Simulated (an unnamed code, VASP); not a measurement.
## Cross-check of HfC between VASP and the unnamed code

One calculation is typed for both programs; each brings its own data sets. How far apart do they land? The cell is taken from a series of runs on this material, whose earlier steps may have relaxed, scaled, displaced or heated it; both programs get it as it stands.

Calculated with the unnamed code; plane waves, with VASP 6.6.1 beside it; LDA.

### 1. Set-up

The structure is cubic, space group Fm-3m (No. 225). Conventional cell: a = 4.662 Å, b = 4.662 Å, c = 4.662 Å, α = 90.00°, β = 90.00°, γ = 90.00°. Nearest to C lie 6 Hf at 2.33 Å. Hf has 6 C at 2.33 Å nearest. Farther neighbours are not listed.

### 2. VASP: single point, LDA

With cell and atoms fixed, the geometry can't cause a difference; cores, projectors, grids and the points listed under the comparison can.

Lines of VASP's logs that name or quote its potential files are left out.

Input file INCAR:

```
SYSTEM = HfC
PREC = Accurate
ENCUT = 600
EDIFF = 1E-06
NELM = 120
ISMEAR = 1
SIGMA = 0.2
LREAL = .FALSE.
ALGO = Normal
GGA = PW92
NBANDS = 13
LASPH = .TRUE.
LORBIT = 11
LWAVE = .FALSE.
LCHARG = .FALSE.
ISIF = 2
GGA_COMPAT = .FALSE.
```

Input file POSCAR:

```
HfC
1.0
    0.0000000000      2.3312148100      2.3312148100
    2.3312148100      0.0000000000      2.3312148100
    2.3312148100      2.3312148100      0.0000000000
C Hf
1 1
Direct
    0.0000000000      0.0000000000      0.0000000000
    0.5000000000      0.5000000000      0.5000000000
```

Input file KPOINTS:

```
Automatic mesh
0
Gamma
16 16 16
0 0 0
```

Potentials, in the order of the species: C and Hf_pv (LDA family, release 64).

Launch:

```
> mpirun -np 1 vasp_std
```

Numbers of over 12 decimals in the logs are rounded to 6 here.

Output:

```text
[banner, memory and clock lines left out]
running    1 mpi-ranks, on    1 nodes
 distrk:  each k-point on    1 cores,    1 groups
 distr:  one band on    1 cores,    1 groups

 POSCAR found type information on POSCAR C Hf
 POSCAR found :  2 types and       2 ions
|                                                                             |
|               ----> ADVICE to this user running VASP <----                  |
|                                                                             |
|     You enforced a specific xc type in the INCAR file but a different       |
|     [... a line on the potential file left out ...]
|     I HOPE YOU KNOW WHAT YOU ARE DOING!                                     |
|                                                                             |

 LDA part: xc-table for (Slater(with rela. corr.)+PW92), standard interpolation
 POSCAR, INCAR and KPOINTS ok, starting setup
 FFT: planning ... GRIDC
 FFT: planning ... GRID_SOFT
 FFT: planning ... GRID
 WAVECAR not read
 entering main loop
       N       E                     dE             d eps       ncg     rms          rms(c)
DAV:   1     0.234283662567E+02    0.23428E+02   -0.86006E+03  3786   0.118E+03
DAV:   2    -0.242328710737E+02   -0.47661E+02   -0.44846E+02  4840   0.219E+02
DAV:   3    -0.260203599244E+02   -0.17875E+01   -0.17779E+01  4628   0.298E+01
DAV:   4    -0.260310213785E+02   -0.10661E-01   -0.10660E-01  4251   0.281E+00
DAV:   5    -0.260311033058E+02   -0.81927E-04   -0.81924E-04  4706   0.224E-01    0.571E+01
DAV:   6    -0.229475416482E+02    0.30836E+01   -0.14427E+01  4335   0.197E+01    0.411E+01
DAV:   7    -0.228593435403E+02    0.88198E-01   -0.71123E-01  4340   0.568E+00    0.252E+01
DAV:   8    -0.228431902551E+02    0.16153E-01   -0.96157E-02  4575   0.230E+00    0.680E+00
DAV:   9    -0.228340476835E+02    0.91426E-02   -0.40035E-02  4420   0.106E+00    0.199E+00
DAV:  10    -0.228334933098E+02    0.55437E-03   -0.22659E-03  4515   0.341E-01    0.930E-02
DAV:  11    -0.228334919939E+02    0.13159E-05   -0.10018E-04  4440   0.879E-02    0.671E-02
DAV:  12    -0.228334917916E+02    0.20223E-06   -0.24928E-06  4504   0.129E-02
   1 F= -.22833492E+02 E0= -.22833225E+02  d E =-.801027E-03
```

Parts of OUTCAR (step 2):

```text
ion  position               nearest neighbor table
   1  0.000  0.000  0.000-   2 2.33   2 2.33   2 2.33   2 2.33   2 2.33   2 2.33
   2  0.500  0.500  0.500-   1 2.33   1 2.33   1 2.33   1 2.33   1 2.33   1 2.33

  LATTYP: Found a face centered cubic cell.
 ALAT       =     4.6624296200

 Subroutine GETGRP returns: Found 48 space group operations
 (whereof 48 operations were pure point group operations)

The static configuration has the point symmetry O_h .

 Found    145 irreducible k-points:

   k-points           NKPTS =    145   k-points in BZ     NKDIM =    145   number of bands    NBANDS=     13

   dimension x,y,z NGX =    28 NGY =   28 NGZ =   28
   dimension x,y,z NGXF=    56 NGYF=   56 NGZF=   56

   ENCUT  =  600.0 eV  44.10 Ry    6.64 a.u.   6.58  6.58  6.58*2*pi/ulx,y,z

   NELECT =      14.0000    total number of electrons

 k-points in reciprocal lattice and weights: Automatic mesh
   0.00000000  0.00000000  0.00000000       0.000
   0.06250000  0.00000000  0.00000000       0.002
   0.12500000  0.00000000  0.00000000       0.002
   0.18750000  0.00000000  0.00000000       0.002
   0.25000000  0.00000000  0.00000000       0.002
   0.31250000  0.00000000  0.00000000       0.002
   0.37500000  0.00000000  0.00000000       0.002
   0.43750000  0.00000000  0.00000000       0.002
   0.50000000  0.00000000  0.00000000       0.001
[...]
-0.31250000  0.50000000  0.18750000       0.003
  -0.25000000  0.50000000  0.25000000       0.001

 average (electrostatic) potential at core
       1 -52.0042       2 -35.9018

 E-fermi :   5.7692

 k-point     1 :       0.0000    0.0000    0.0000
  band No.  band energies     occupation
      1     -23.6631      2.00000
      2     -23.6631      2.00000
      3     -23.6631      2.00000
      4      -6.3171      2.00000
      5       6.8050     -0.00000
      6       6.8050     -0.00000
      7       6.8050     -0.00000
      8       7.0819     -0.00000
      9       7.0819     -0.00000
    ...

 k-point     2 :       0.0625    0.0000    0.0000
  band No.  band energies     occupation
      1     -23.6904      2.00000
      2     -23.6658      2.00000
      3     -23.6658      2.00000
      4      -6.2186      2.00000
      5       6.0349     -0.06805
      6       6.2756     -0.00200
      7       6.2756     -0.00200
      8       7.3105     -0.00000
      9       7.3105     -0.00000
    ...

 k-point     3 :       0.1250    0.0000    0.0000
  band No.  band energies     occupation
    ...
      3     -23.6733      2.00000
      4      -5.9308      2.00000
      5       4.9915      2.00000
      6       5.4766      2.05854
      7       5.4766      2.05854
      8       7.6393     -0.00000
      9       7.6393     -0.00000
     10       8.0364     -0.00000
     11      10.6456      0.00000
     12      10.6456      0.00000
    ...

  Total       -2.1596964     -2.1596964     -2.1596964     -0.0000000     -0.0000000      0.0000000
  in kB     -136.5609103   -136.5609103   -136.5609103     -0.0000000     -0.0000000      0.0000000
  external PRESSURE =    -136.5609103 kB  Pullay stress =       0.0000000 kB

  energy-cutoff  :      600.00
  volume of cell :       25.34
      direct lattice vectors                 reciprocal lattice vectors
     0.000000000  2.331214810  2.331214810    -0.214480449  0.214480449  0.214480449
     2.331214810  0.000000000  2.331214810     0.214480449 -0.214480449  0.214480449
     2.331214810  2.331214810  0.000000000     0.214480449  0.214480449 -0.214480449

 POSITION                                       TOTAL-FORCE (eV/Angst)
 -----------------------------------------------------------------------------------
      0.00000      0.00000      0.00000        -0.000000      0.000000      0.000000
      2.33121      2.33121      2.33121         0.000000     -0.000000     -0.000000
 -----------------------------------------------------------------------------------
    total drift:                                0.000000      0.000000      0.000000

  FREE ENERGIE OF THE ION-ELECTRON SYSTEM (eV)
  ---------------------------------------------------
  free  energy   TOTEN  =       -22.8334917916 eV

  energy  without entropy=      -22.8326907643  energy(sigma->0) =      -22.83322478

 total charge
# of ion       s       p       d       tot
------------------------------------------
    1        0.861   1.505   0.000   2.366
    2        0.310   6.616   1.683   8.609
--------------------------------------------------
tot          1.172   8.121   1.683  10.976

[... 3 further parts left out ...]
```

Harder data sets than Hf_pv exist (the GW ones), and pressures, volumes and forces can shift noticeably with them.

### 3. The unnamed code: single point, LDA

The unnamed code runs on its PAW soft_1 files.

The same cell, functional (in two slightly different forms), mesh and smearing now go to the unnamed code, which takes its cutoff from its data sets.

Input file input.yaml:

```yaml
crystal:
  lattice:
    - [0.0, 2.33121481, 2.33121481]
    - [2.33121481, 0.0, 2.33121481]
    - [2.33121481, 2.33121481, 0.0]
  atoms:
    - { symbol: C, position: [0.0, 0.0, 0.0] }
    - { symbol: Hf, position: [0.5, 0.5, 0.5] }
kpoints:
  mp_grid: { grid: [16, 16, 16] }
hamiltonian:
  xc: lda
  pseudopotentials: { kind: paw, paw: { folder: soft_1 }, xc_functional: pbe }
scf:
  occupations: { method: methfessel_paxton, width: 0.2 }
output:
  forces: true
  stress: true
  eigenvalues: true
```

Launch:

```
> dft run input.yaml --threads 4 --pin off --max-ram 10240MiB --backend cpu --events-out ev --progress --plain --runs-dir out
```

Output:

```text
Engine: dft, x86_64-unknown-linux-gnu
Pseudopotentials: kind: paw
Pseudopotential: C, paw, valence charge 4, recommended cutoff 420 eV (normal), soft_1/C.paw
Pseudopotential: Hf, paw, valence charge 26, recommended cutoff 420 eV (normal), soft_1/Hf.paw
Functional definition: SPW92
  exchange = slater_x
  correlation = pw_c
Crystal: 2 atoms, lattice volume = 25.338 Å³
Basis set: ecut = 420 eV, 531 PW (Γ)
Bands: 19, of which v1, the nominal top of the filled ones, is band 15 counted from 1 (14 counted from 0)
Symmetry: 48 space group operations
Space group: Fm-3m (ITA 225), of the structure as read, at distance tolerance 2.9e-5 Å
k-points: 145 of 4096
Non-local potential: C, projectors of the file, l = 0: 2, l = 1: 2, l = 2: 1
Non-local potential: Hf, projectors of the file, l = 0: 3, l = 1: 2, l = 2: 2, l = 3: 3
PAW form: soft (Blöchl's): semilocal exchange-correlation on the pseudo side does not see the compensation charge
PAW frozen core: C, regenerated for the run's functional, and the local potential with it (the file was generated under x = pbe(κ = 0.804, μ = 0.219515), c = pbe(β = 0.066725))
PAW frozen core: Hf, regenerated for the run's functional, and the local potential with it (the file was generated under x = pbe(κ = 0.804, μ = 0.219515), c = pbe(β = 0.066725))
PAW one-centre angular grid: C, 110 points (default); XC on 64 Gauss nodes
PAW one-centre angular grid: Hf, 590 points (default); XC on 64 Gauss nodes
Initial density: superposition of atomic densities (chi_scale 0.1, normalization cell, long waves kept (reshape's long-wave potential 0.00 eV rms))
Initial wavefunctions: pseudopotential atomic-orbital guess
Functional: x = slater, c = lda
SCF iter   1: F=—  HF=-15723.055199 eV  |F-HF|=—  |Δ(HF+E_count)|=         —  Δρ=8.61e-2  dr2=2.62e0  ethr=3.10e-3  ⟨swp⟩=5.0  Hψ=11859  notcnv=0
preconditioner: auto → Kerker (q_TF=auto, 2.806 Å⁻¹)  [metal: Δε(μ)=0.042 eV  Ē_g=17.611 eV  σ=0.200 eV  W_gap=0.18  n_scr=14 (ndim 8)  ℏωp=39.0 eV  f_vac=0.000  D(μ)=0.20/eV (n_scr^D=0)]
SCF iter   2: F=—  HF=-15722.511206 eV  |F-HF|=—  |Δ(HF+E_count)|=   5.44e-1  S|Δr|=    0.00e0  Δρ=3.13e-2  dr2=2.44e-1  ethr=3.10e-3  ⟨swp⟩=2.3  Hψ=4842  notcnv=0  defer=6
SCF iter   3: F=—  HF=-15722.456884 eV  |F-HF|=—  |Δ(HF+E_count)|=   5.43e-2  S|Δr|=    0.00e0  Δρ=1.39e-2  dr2=3.12e-2  ethr=8.12e-4  ⟨swp⟩=2.1  Hψ=4835  notcnv=0
SCF iter   4: F=—  HF=-15722.449284 eV  |F-HF|=—  |Δ(HF+E_count)|=   7.60e-3  S|Δr|=    0.00e0  Δρ=7.53e-3  dr2=7.10e-3  ethr=1.04e-4  ⟨swp⟩=2.1  Hψ=4972  notcnv=0
SCF iter   5: F=—  HF=-15722.448459 eV  |F-HF|=—  |Δ(HF+E_count)|=   8.24e-4  S|Δr|=    0.00e0  Δρ=1.53e-3  dr2=3.07e-4  ethr=2.37e-5  ⟨swp⟩=2.1  Hψ=4147  notcnv=0
SCF iter   6: F=—  HF=-15722.448380 eV  |F-HF|=—  |Δ(HF+E_count)|=   7.92e-5  S|Δr|=    0.00e0  Δρ=2.55e-4  dr2=1.65e-5  ethr=1.02e-6  ⟨swp⟩=2.9  Hψ=5081  notcnv=0
SCF iter   7: F=—  HF=-15722.448391 eV  |F-HF|=—  |Δ(HF+E_count)|=   1.09e-5  S|Δr|=    0.00e0  Δρ=7.22e-5  dr2=1.05e-6  ethr=5.50e-8  ⟨swp⟩=2.2  Hψ=5055  notcnv=0
SCF iter   8: F=-15722.448391 eV  HF=-15722.448391 eV  |F-HF|=3.11e-9  |Δ(HF+E_count)|=   2.98e-7  S|Δr|=    0.00e0  Δρ=1.41e-5  dr2=2.80e-8  ethr=3.33e-10  ⟨swp⟩=8.4  Hψ=17141  notcnv=0
SCF 1 converged in 8 iterations: F = -15722.448391 eV  dr2 = 2.80e-8
  greatest PAW one-centre occupation: 0.998 electrons in one spin orbital (limit 2), on the Hf atom at site 1 (counted from 0), in its partial waves of l = 3
SCF converged after 8 iterations
Stability not checked: this state was not tested for a lower state beside it, because cold or Methfessel-Paxton smearing, or corrected tetrahedra, fill the levels in a way that the test cannot read (fill_not_monotonic; see scf.lower_state_search)
Free energy (F): -15722.448391 eV
Harris-Foulkes:  -15722.448391 eV  (|F-HF|=3.11e-9)
Internal energy: -15722.447595 eV  (E = F + TS)
E sigma→0 (E₀):  -15722.448192 eV
Entropy (-TS):   -0.000795 eV (-0.398 meV/atom)
Fermi energy:    18.060443 eV
--- Per-component energies (eV) ---
  E_band       = 49.396310
  E_kinetic    = 492.609556
  E_local      = -6264.185327  (includes V_loc(G=0)·N_el)
  E_nonlocal   = 98.917433
  E_hartree    = 3056.012707
  E_xc         = -311.372101
  E_vxc        = -313.177190  (∫ρ·V_xc dr)
  E_paw        = -7547.541300  (= ΣΔE_a)
  E_vpaw       = -76.786942  (= ΣTr[D̂ρ^β])
  E_aug_tail   = 0.000126  (compensation charges beyond the density's cutoff)
  E_ewald      = -5249.408609
  E_core_change = 2.519920  (= ΣΔE_core)
  E_smearing   = -0.000795  (= −TS)
  E_closure    = 0.000000  (closes the sum)
  Σ components = -15722.448391   (vs F -15722.448391, Δ=0.00e0)
--- Forces (eV/Å), atoms counted from 1 ---
  atom   1  C     -0.00000000     0.00000000    -0.00000000
  atom   2  Hf     0.00000000    -0.00000000    -0.00000000
  max |Σ_I F_I| component: 1.20e-28 eV/Å
--- Stress (GPa, compression-positive) ---
      -13.549917       0.000000      -0.000000
        0.000000     -13.549917      -0.000000
        0.000000       0.000000     -13.549917
  P = ⅓ Tr σ = -13.5499 GPa (-135.499 kbar)
--- Band table (eV; the first three rows and the last of 145) ---
  k-point 0: bands = [... 11 lower, 6.9968, 19.1297, 19.1297, 19.1297, 19.3408, 19.3408, 19.3408, 21.3378]
  k-point 1: bands = [... 11 lower, 6.9969, 18.3335, 18.5823, 18.5823, 19.5785, 19.5785, 19.8974, 21.8458]
  k-point 2: bands = [... 11 lower, 6.9972, 17.2893, 17.7752, 17.7752, 19.9055, 19.9055, 20.3256, 22.9118]
  k-point 144: bands = [... 11 lower, 8.6554, 15.0971, 15.3731, 15.3731, 21.6489, 21.6489, 24.6047, 24.9390]
```

The job ended after 2 s (4 threads of Intel Xeon at 2.70GHz, shared host; peak memory 0.39 GiB).

The run ends at a pressure of -13.55 GPa.

### 4. Differences

Known differences besides the potentials themselves: the data sets hold 30 valence electrons in the unnamed code (on its PAW soft_1 files) and 14 in VASP; the cutoff is 420 eV in the unnamed code and 600 eV in VASP; VASP's log shows a relativistic correction to its local exchange, the unnamed code's none. Total energies have different zeros and are not compared.

Compared:

```
      quantity  unnamed   VASP  difference
pressure (GPa)  -13.55  -13.66       +0.11
```

### 5. Results

```
difference in pressure (single point, LDA) : 0.11 GPa
```

In words: The difference in pressure is 0.11 GPa (single point, LDA), within the 1 GPa picked in this series as the mark of a large difference. The data sets hold unlike numbers of valence electrons (30 in the unnamed code and 14 in VASP), so part of the differences may come from the potentials. Such differences can come from data sets, numerical settings and the points named under the comparisons, not from the functional's error against experiment.

[Lines on the potential files, build, host, timing and source positions are cut from VASP's logs without a mark.]

[Logs are printed without paths, hosts, clocks, repeated set-up lines and the standing remarks that a program may print on its own settings, such as how far it seeks lower states.]

[Hosts, paths, dates, database ids (printed as entryN), source tags and the programs' standing remarks are cut or masked in the printed files.]

[VASP runs that did not converge can be left out without a line of their own.]
